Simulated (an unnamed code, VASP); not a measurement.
## AlAs: VASP beside the unnamed code

Wanted: the spread between two codes on one cell, functional and k mesh.

Program: the unnamed code. Level of theory: plane waves, with VASP 6.6.1 beside it; G0W0 gap at PBE. Results are calculated unless marked as measured.

### Step 1. Starting point

The structure is cubic, space group F-43m (No. 216). Conventional cell: a = 5.661 Å, b = 5.661 Å, c = 5.661 Å, α = 90.00°, β = 90.00°, γ = 90.00°. Nearest to Al lie 4 As at 2.45 Å. Nearest to As lie 4 Al at 2.45 Å. Farther neighbours are not listed.

As a file:

```
Al As
1.0
     0.00000    2.83040    2.83040
     2.83040    0.00000    2.83040
     2.83040    2.83040    0.00000
Al As
1 1
Cartesian
  0.0000 0.0000 0.0000
  1.4152 1.4152 1.4152
```

### Step 2. VASP: G0W0 gap, PBE

Quasiparticle shifts depend on high empty states and on the cores, so they are the hardest test of two PAW sets.

Lines of VASP's logs that name or quote its potential files are left out.

The run reads the wave functions of an earlier VASP run, which isn't shown here.

INCAR reads:

```
SYSTEM = AlAs
PREC = Accurate
ENCUT = 300
ISMEAR = 0
SIGMA = 0.01
LREAL = .FALSE.
GGA = PE
NBANDS = 104
ALGO = EVGW0
NELMGW = 1
ENCUTGW = 100
NOMEGA = 48
PRECFOCK = Fast
NBANDSGW = 16
LWAVE = .FALSE.
LCHARG = .FALSE.
```

POSCAR reads:

```
AlAs
1.0
    0.0000000000      2.8304000000      2.8304000000
    2.8304000000      0.0000000000      2.8304000000
    2.8304000000      2.8304000000      0.0000000000
Al As
1 1
Direct
    0.0000000000      0.0000000000      0.0000000000
    0.2500000000      0.2500000000      0.2500000000
```

KPOINTS reads:

```
Automatic mesh
0
Gamma
4 4 4
0 0 0
```

PAW data sets: Al_GW and As_GW (PBE family, release 64).

Command:

```sh
$ mpirun -np 8 vasp_std
```

Numbers of over 12 decimals in the logs are rounded to 6 here.

Output:

```text
[banner, memory and clock lines left out]
running    8 mpi-ranks, on    1 nodes
 distrk:  each k-point on    8 cores,    1 groups
 distr:  one band on    1 cores,    8 groups

 POSCAR found type information on POSCAR AlAs
 POSCAR found :  2 types and       2 ions
|                                                                             |
|           W    W    AA    RRRRR   N    N  II  N    N   GGGG   !!!           |
|           W    W   A  A   R    R  NN   N  II  NN   N  G    G  !!!           |
|           W    W  A    A  R    R  N N  N  II  N N  N  G       !!!           |
|           W WW W  AAAAAA  RRRRR   N  N N  II  N  N N  G  GGG   !            |
|           WW  WW  A    A  R   R   N   NN  II  N   NN  G    G                |
|           W    W  A    A  R    R  N    N  II  N    N   GGGG   !!!           |
|                                                                             |
|     For optimal performance we recommend to set                             |
|       NCORE = 2 up to number-of-cores-per-socket                            |
|     NCORE specifies how many cores store one orbital (NPAR=cpu/NCORE).      |
|     This setting can greatly improve the performance of VASP for DFT.       |
|     The default, NCORE=1 might be grossly inefficient on modern             |
|     multi-core architectures or massively parallel machines. Do your        |
|     Unfortunately you need to use the default for GW and RPA                |
|     calculations (for HF NCORE is supported but not extensively tested      |
|     yet).                                                                   |
|                                                                             |

|                                                                             |
|           W    W    AA    RRRRR   N    N  II  N    N   GGGG   !!!           |
|           W    W   A  A   R    R  NN   N  II  NN   N  G    G  !!!           |
|           W    W  A    A  R    R  N N  N  II  N N  N  G       !!!           |
|           W WW W  AAAAAA  RRRRR   N  N N  II  N  N N  G  GGG   !            |
|           WW  WW  A    A  R   R   N   NN  II  N   NN  G    G                |
|           W    W  A    A  R    R  N    N  II  N    N   GGGG   !!!           |
|                                                                             |
|     The default for ENCUTGWSOFT is different in this version of VASP.       |
|     please manually set ENCUTGWSOFT =100 in the INCAR file.                 |
|                                                                             |

 LDA part: xc-table for (Slater+PW92), standard interpolation
 found WAVECAR, reading the header
 POSCAR, INCAR and KPOINTS ok, starting setup
 FFT: planning ... GRIDC
 FFT: planning ... GRID_SOFT
 FFT: planning ... GRID
 reading WAVECAR
 the WAVECAR file was read successfully
 initial charge from wavefunction

 The Fermi energy was updated, please check that it is located mid-gap
 values below the HOMO (VB) or above the LUMO (CB) will cause erroneous energies
 E-fermi :   4.1706

 calculate exact exchange contribution
 the WAVEDER file was read successfully
energies w=
    0.000    0.000    0.593    0.000    1.183    0.000    1.768    0.000
    2.347    0.000    2.917    0.000    3.478    0.000    4.029    0.000
    4.570    0.000    5.101    0.000    5.622    0.000    6.135    0.000
    6.640    0.000    7.140    0.000    7.635    0.000    8.127    0.000
    8.618    0.000    9.111    0.000    9.607    0.000   10.109    0.000
   10.618    0.000   11.139    0.000   11.674    0.000   12.227    0.000
   12.801    0.000   13.401    0.000   14.032    0.000   14.700    0.000
   15.412    0.000   16.177    0.000   17.006    0.000   17.911    0.000
   18.907    0.000   20.015    0.000   21.262    0.000   22.678    0.000
   24.310    0.000   26.215    0.000   28.477    0.000   31.212    0.000
   34.593    0.000   38.882    0.000   44.504    0.000   52.194    0.000
   63.331    0.000   80.856    0.000  112.362    0.000  185.279    0.000
 responsefunction array rank=     120
 LDA part: xc-table for (Slater+PW92), standard interpolation

 allocating   6 responsefunctions rank=   120
 shmem allocating  48 responsefunctions rank=   120
 response function shared by NCSHMEM nodes    1
 Doing            6  frequencies on each core in blocks of           48
NQ=   1    0.0000    0.0000    0.0000,
|.........|.........|.........|.........|.........|.........|.........|.........
 performed         77000 updates of chi_q(r,r)
 total number of BLAS operations          7.95 Gflops
NQ=   2    0.2500    0.0000    0.0000,
|.........|.........|.........|.........|.........|.........|.........|.........
 performed        248000 updates of chi_q(r,r)
 total number of BLAS operations         22.75 Gflops
NQ=   3    0.5000    0.0000    0.0000,
|.........|.........|.........|.........|.........|.........|.........|.........
 performed        392000 updates of chi_q(r,r)
 total number of BLAS operations         36.22 Gflops
NQ=   4    0.2500    0.2500    0.0000,
|.........|.........|.........|.........|.........|.........|.........|.........
 performed        563000 updates of chi_q(r,r)
 total number of BLAS operations         50.18 Gflops
NQ=   5    0.5000    0.2500    0.0000,
|.........|.........|.........|.........|.........|.........|.........|.........
 performed        807000 updates of chi_q(r,r)
 total number of BLAS operations         71.31 Gflops
NQ=   6   -0.2500    0.2500    0.0000,
|.........|.........|.........|.........|.........|.........|.........|.........
 performed       1024000 updates of chi_q(r,r)
 total number of BLAS operations         87.69 Gflops
NQ=   7    0.5000    0.5000    0.0000,
|.........|.........|.........|.........|.........|.........|.........|.........
 performed       1148000 updates of chi_q(r,r)
 total number of BLAS operations         99.30 Gflops
NQ=   8   -0.2500    0.5000    0.2500,
|.........|.........|.........|.........|.........|.........|.........|.........
 performed       1312000 updates of chi_q(r,r)
 total number of BLAS operations        114.63 Gflops
 resolving degeneracies of screened two electron integrals

 calculate QP shifts <psi_nk| G(iteration)W_0 |psi_nk>: iteration 1
 entering main loop
```

OUTCAR, selected parts (step 2):

```text
ion  position               nearest neighbor table
   1  0.000  0.000  0.000-   2 2.45   2 2.45   2 2.45   2 2.45
   2  0.250  0.250  0.250-   1 2.45   1 2.45   1 2.45   1 2.45

  LATTYP: Found a face centered cubic cell.
 ALAT       =     5.6608000000

 Subroutine GETGRP returns: Found 24 space group operations
 (whereof 24 operations were pure point group operations)

The static configuration has the point symmetry T_d .

 Found      8 irreducible k-points:

   k-points           NKPTS =      8   k-points in BZ     NKDIM =     64   number of bands    NBANDS=    104

   dimension x,y,z NGX =    24 NGY =   24 NGZ =   24
   dimension x,y,z NGXF=    48 NGYF=   48 NGZF=   48

   ENCUT  =  300.0 eV  22.05 Ry    4.70 a.u.   5.65  5.65  5.65*2*pi/ulx,y,z

   NELECT =       8.0000    total number of electrons

  energy-cutoff  :      300.00
  volume of cell :       45.35
      direct lattice vectors                 reciprocal lattice vectors
     0.000000000  2.830400000  2.830400000    -0.176653477  0.176653477  0.176653477
     2.830400000  0.000000000  2.830400000     0.176653477 -0.176653477  0.176653477
     2.830400000  2.830400000  0.000000000     0.176653477  0.176653477 -0.176653477

 k-points in reciprocal lattice and weights: Automatic mesh
   0.00000000  0.00000000  0.00000000       0.016
   0.25000000  0.00000000  0.00000000       0.125
   0.50000000  0.00000000  0.00000000       0.062
   0.25000000  0.25000000  0.00000000       0.094
   0.50000000  0.25000000  0.00000000       0.375
  -0.25000000  0.25000000  0.00000000       0.188
   0.50000000  0.50000000  0.00000000       0.047
  -0.25000000  0.50000000  0.25000000       0.094

 E-fermi :   4.1706

 QP shifts <psi_nk| G(iteration)W_0 |psi_nk>: iteration 1
 for sc-GW calculations column KS-energies equals QP-energies in previous step
 and V_xc(KS)=  KS-energies - (<T + V_ion + V_H > + <T+V_H+V_ion>^1  + <V_x>^1)
 k-point   1 :       0.0000    0.0000    0.0000
  band No.  KS-energies  QP-energies   sigma(KS)   V_xc(KS)     V^pw_x(r,r')   Z            occupation Imag(sigma)
      1      -8.4033      -8.8776     -11.6142     -10.8925     -17.8856       0.6573       2.0000       1.1399
      2       3.4652       2.9746     -11.9237     -11.2821     -13.2998       0.7647       2.0000       0.0759
      3       3.4652       2.9746     -11.9237     -11.2821     -13.2998       0.7647       2.0000       0.0759
      4       3.4652       2.9746     -11.9237     -11.2821     -13.2998       0.7647       2.0000       0.0759
      5       5.5066       5.9844      -9.3138      -9.9356      -5.5065       0.7685       0.0000      -0.0760
      6       7.7245       7.9411      -8.8579      -9.1446      -4.5572       0.7552       0.0000      -0.1043
      7       7.7245       7.9411      -8.8579      -9.1446      -4.5572       0.7552       0.0000      -0.1043
      8       7.7245       7.9411      -8.8579      -9.1446      -4.5572       0.7552       0.0000      -0.1043
    ...

 k-point   2 :       0.2500    0.0000    0.0000
  band No.  KS-energies  QP-energies   sigma(KS)   V_xc(KS)     V^pw_x(r,r')   Z            occupation Imag(sigma)
      1      -7.8234      -8.2754     -11.7510     -11.0817     -17.8140       0.6754       2.0000       1.0750
      2       0.0684      -0.5007     -11.0329     -10.2527     -13.3363       0.7294       2.0000       0.1313
      3       2.9827       2.4647     -11.7519     -11.0722     -13.2221       0.7622       2.0000       0.0783
      4       2.9827       2.4647     -11.7519     -11.0722     -13.2221       0.7622       2.0000       0.0783
      5       6.0600       6.3678      -8.9494      -9.3509      -5.0378       0.7667       0.0000      -0.0818
      6       8.3505       8.5639      -8.8581      -9.1421      -4.3937       0.7516       0.0000      -0.1187
      7       8.3505       8.5639      -8.8581      -9.1421      -4.3937       0.7516       0.0000      -0.1187
      8       9.9078      10.2024      -9.4311      -9.8267      -4.7294       0.7447       0.0000      -0.1652
    ...

 k-point   3 :       0.5000    0.0000    0.0000
  band No.  KS-energies  QP-energies   sigma(KS)   V_xc(KS)     V^pw_x(r,r')   Z            occupation Imag(sigma)
      1      -6.9748      -7.3665     -12.0903     -11.5232     -17.8453       0.6906       2.0000       0.9468
      2      -2.1253      -2.7681     -10.5297      -9.6121     -13.8885       0.7005       2.0000       0.2737
      3       2.6349       2.0909     -11.7109     -10.9957     -13.3132       0.7607       2.0000       0.0836
      4       2.6349       2.0909     -11.7109     -10.9957     -13.3132       0.7607       2.0000       0.0836
      5       5.5859       5.8647      -8.8843      -9.2461      -5.0937       0.7704       0.0000      -0.0761
      6       8.1192       8.2860      -8.5334      -8.7539      -4.1429       0.7560       0.0000      -0.1130
      7       8.1192       8.2860      -8.5334      -8.7539      -4.1429       0.7560       0.0000      -0.1130
      8      11.2013      11.1189      -7.6420      -7.5320      -2.4563       0.7487       0.0000      -0.2592
    ...

 k-point   4 :       0.2500    0.2500    0.0000
  band No.  KS-energies  QP-energies   sigma(KS)   V_xc(KS)     V^pw_x(r,r')   Z            occupation Imag(sigma)
      1      -7.6231      -8.0653     -11.7907     -11.1462     -17.7864       0.6861       2.0000       1.0527
      2       0.2447      -0.2767     -11.2611     -10.5516     -13.4861       0.7349       2.0000       0.1252
      3       2.1141       1.5413     -11.4043     -10.6466     -13.0894       0.7559       2.0000       0.0852
      4       2.1141       1.5413     -11.4043     -10.6466     -13.0894       0.7559       2.0000       0.0852
      5       6.0224       6.1274      -8.3361      -8.4727      -4.4169       0.7683       0.0000      -0.0838
      6       7.2202       7.4288      -8.7144      -8.9870      -4.6032       0.7649       0.0000      -0.0966
      7      10.2786      10.5414      -9.3845      -9.7405      -4.4457       0.7383       0.0000      -0.1819
      8      10.2786      10.5414      -9.3845      -9.7405      -4.4457       0.7383       0.0000      -0.1819
    ...

[... 4 further parts left out ...]
```

(Continued in part 2 of 2.)

[Lines on the potential files, build, host, timing and source positions are cut from VASP's logs without a mark.]

[Logs are printed without paths, hosts, clocks, repeated set-up lines and the standing remarks that a program may print on its own settings, such as how far it seeks lower states.]

[Hosts, paths, dates, database ids (printed as entryN), source tags and the programs' standing remarks are cut or masked in the printed files.]
